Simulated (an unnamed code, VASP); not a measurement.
# Cross-check of KZnF3 between VASP and the unnamed code, part 2 of 2

One calculation is typed for both programs; each brings its own data sets. How far apart do they land? The cell is taken from a series of runs on this material, whose earlier steps may have relaxed, scaled, displaced or heated it; both programs get it as it stands.

VASP 6.6.1 and the unnamed code.

So far: Starting point; the unnamed code: relaxation of cell and atoms, PBEsol; VASP: relaxation of cell and atoms, PBEsol.

### 3. VASP: relaxation of cell and atoms, PBEsol (continued)

Level of this step: PBEsol; plane waves and PAW (K_sv, Zn, F) (VASP).

Numbers of over 12 decimals in the logs are rounded to 6 here.

Parts of OUTCAR (step 3):

```text
ion  position               nearest neighbor table
   1  0.000  0.000  0.000-
   2  0.500  0.500  0.500-   3 2.02   4 2.02   5 2.02   3 2.02   5 2.02   4 2.02
   3  0.500  0.500  0.000-   2 2.02   2 2.02
   4  0.000  0.500  0.500-   2 2.02   2 2.02
   5  0.500  0.000  0.500-   2 2.02   2 2.02

  LATTYP: Found a simple cubic cell.
 ALAT       =     4.0500000000

 Subroutine GETGRP returns: Found 48 space group operations
 (whereof 48 operations were pure point group operations)

The static configuration has the point symmetry O_h .

 Found     20 irreducible k-points:

   k-points           NKPTS =     20   k-points in BZ     NKDIM =     20   number of bands    NBANDS=     27

   dimension x,y,z NGX =    32 NGY =   32 NGZ =   32
   dimension x,y,z NGXF=    64 NGYF=   64 NGZF=   64

   ENCUT  =  600.0 eV  44.10 Ry    6.64 a.u.   8.09  8.09  8.09*2*pi/ulx,y,z

   NELECT =      42.0000    total number of electrons

 k-points in reciprocal lattice and weights: Automatic mesh
   0.00000000  0.00000000  0.00000000       0.005
   0.16666667  0.00000000  0.00000000       0.028
   0.33333333  0.00000000  0.00000000       0.028
   0.50000000  0.00000000  0.00000000       0.014
   0.16666667  0.16666667  0.00000000       0.056
   0.33333333  0.16666667  0.00000000       0.111
   0.50000000  0.16666667  0.00000000       0.056
   0.33333333  0.33333333  0.00000000       0.056
   0.50000000  0.33333333  0.00000000       0.056
[...]
0.50000000  0.50000000  0.33333333       0.028
   0.50000000  0.50000000  0.50000000       0.005

 average (electrostatic) potential at core
       1 -34.9702       2 -36.6376       3 -78.1958       4 -78.1958       5 -78.1958

 E-fermi :   0.8794

 k-point     1 :       0.0000    0.0000    0.0000
  band No.  band energies     occupation
    ...
     17      -2.9689      2.00000
     18      -2.9689      2.00000
     19      -2.7623      2.00000
     20      -2.7623      2.00000
     21      -2.7623      2.00000
     22       2.6926      0.00000
     23       7.6794      0.00000
     24       7.6794      0.00000
     25       8.2975      0.00000
     26      10.0524      0.00000
    ...

 k-point     2 :       0.1667    0.0000    0.0000
  band No.  band energies     occupation
    ...
     17      -2.9352      2.00000
     18      -2.9352      2.00000
     19      -2.7771      2.00000
     20      -2.7437      2.00000
     21      -2.7437      2.00000
     22       3.2380      0.00000
     23       7.8651      0.00000
     24       7.9066      0.00000
     25       8.5875      0.00000
     26      10.0616      0.00000
    ...

 k-point     3 :       0.3333    0.0000    0.0000
  band No.  band energies     occupation
    ...
     17      -2.9261      2.00000
     18      -2.9261      2.00000
     19      -2.6627      2.00000
     20      -2.6627      2.00000
     21      -2.6335      2.00000
     22       4.5225      0.00000
     23       7.7246      0.00000
     24       8.3882      0.00000
     25       9.7254      0.00000
     26      10.0729      0.00000
    ...

  Total        0.0081938      0.0081938      0.0081938     -0.0000000     -0.0000000      0.0000000
  in kB        0.1966222      0.1966222      0.1966222     -0.0000000     -0.0000000      0.0000000
  external PRESSURE =       0.1966222 kB  Pullay stress =       0.0000000 kB

  energy-cutoff  :      600.00
  volume of cell :       66.77
      direct lattice vectors                 reciprocal lattice vectors
     4.056838536 -0.000000000 -0.000000000     0.246497363 -0.000000000 -0.000000000
     0.000000000  4.056838536 -0.000000000     0.000000000  0.246497363 -0.000000000
     0.000000000  0.000000000  4.056838536     0.000000000  0.000000000  0.246497363

 POSITION                                       TOTAL-FORCE (eV/Angst)
 -----------------------------------------------------------------------------------
      0.00000      0.00000      0.00000        -0.000000      0.000000      0.000000
      2.02842      2.02842      2.02842         0.000000      0.000000      0.000000
      2.02842      2.02842     -0.00000        -0.000000      0.000000      0.000000
      0.00000      2.02842      2.02842         0.000000      0.000000      0.000000
      2.02842      0.00000      2.02842         0.000000     -0.000000      0.000000
 -----------------------------------------------------------------------------------
    total drift:                                0.000000     -0.000000     -0.000000

  FREE ENERGIE OF THE ION-ELECTRON SYSTEM (eV)
  ---------------------------------------------------
  free  energy   TOTEN  =       -21.3464840913 eV

  energy  without entropy=      -21.3464840913  energy(sigma->0) =      -21.34648409

 reached required accuracy - stopping structural energy minimisation

 total charge
# of ion       s       p       d       tot
------------------------------------------
    1        1.953   5.575   0.023   7.551
    2        0.348   0.378   9.952  10.677
    3        1.726   4.351   0.000   6.077
    4        1.726   4.351   0.000   6.077
    5        1.726   4.351   0.000   6.077
--------------------------------------------------
tot          7.480  19.005   9.975  36.459

[... 3 further parts left out ...]
```

CONTCAR:

```
KZnF3
   1.00000000000000
     4.0568385361783141   -0.0000000000000000   -0.0000000000000000
     0.0000000000000000    4.0568385361783141   -0.0000000000000000
     0.0000000000000000    0.0000000000000000    4.0568385361783141
  K               Zn              F
     1     1     3
Direct
     0.0000000000000000    0.0000000000000000    0.0000000000000000
     0.5000000000000000    0.5000000000000000    0.5000000000000000
     0.5000000000000000    0.5000000000000000    0.0000000000000000
     0.0000000000000000    0.5000000000000000    0.5000000000000000
     0.5000000000000000    0.0000000000000000    0.5000000000000000
```

The gap is read on the k-mesh alone, so it is an upper bound where the band edges lie off the mesh. The run keeps the 48 symmetry operations of its start, so it cannot find a distortion of lower symmetry.

### 4. Side by side

Known differences besides the potentials themselves: the cutoff is 420 eV in the unnamed code and 600 eV in VASP; the unnamed code makes its cores anew for this functional, VASP keeps those of its PBE data sets; the unnamed code adds a Pulay correction to the stress that steers its cell, VASP none. Total energies have different zeros and are not compared.

Compared:

```csv
quantity,unnamed code,VASP,difference
volume (Å³),66.54,66.77,-0.34 %
"edge a after relaxation, in the typed setting (Å)",4.052,4.057,-0.11 %
```

### 5. Outcome

```json
{
  "difference in volume (relaxation of cell and atoms, PBEsol)": "-0.34 %"
}
```

The difference in volume is -0.34 % (relaxation of cell and atoms, PBEsol), within the 1.2 % picked in this series as the mark of a large difference, as far as the stopping tolerances let one tell. Such differences can come from data sets, numerical settings and the points named under the comparisons, not from the functional's error against experiment.

Measured cost of the runs behind these results (cell relaxation, PBEsol, KZnF3, 5 atoms, k-mesh 6×6×6), on shared hosts:

| program | cutoff | hardware | wall time |
| --- | --- | --- | --- |
| VASP | 600 eV | 2 MPI ranks of Intel Xeon Platinum 8488C (Sapphire Rapids) | not given |
| unnamed code | 420 eV | 4 threads of Arm Neoverse V2 | 2.5 s |

[Lines on the potential files, build, host, timing and source positions are cut from VASP's logs without a mark.]

[Logs are printed without paths, hosts, clocks, repeated set-up lines and the standing remarks that a program may print on its own settings, such as how far it seeks lower states.]

[Hosts, paths, dates, database ids (printed as entryN), source tags and the programs' standing remarks are cut or masked in the printed files.]

[VASP runs that did not converge can be left out without a line of their own.]
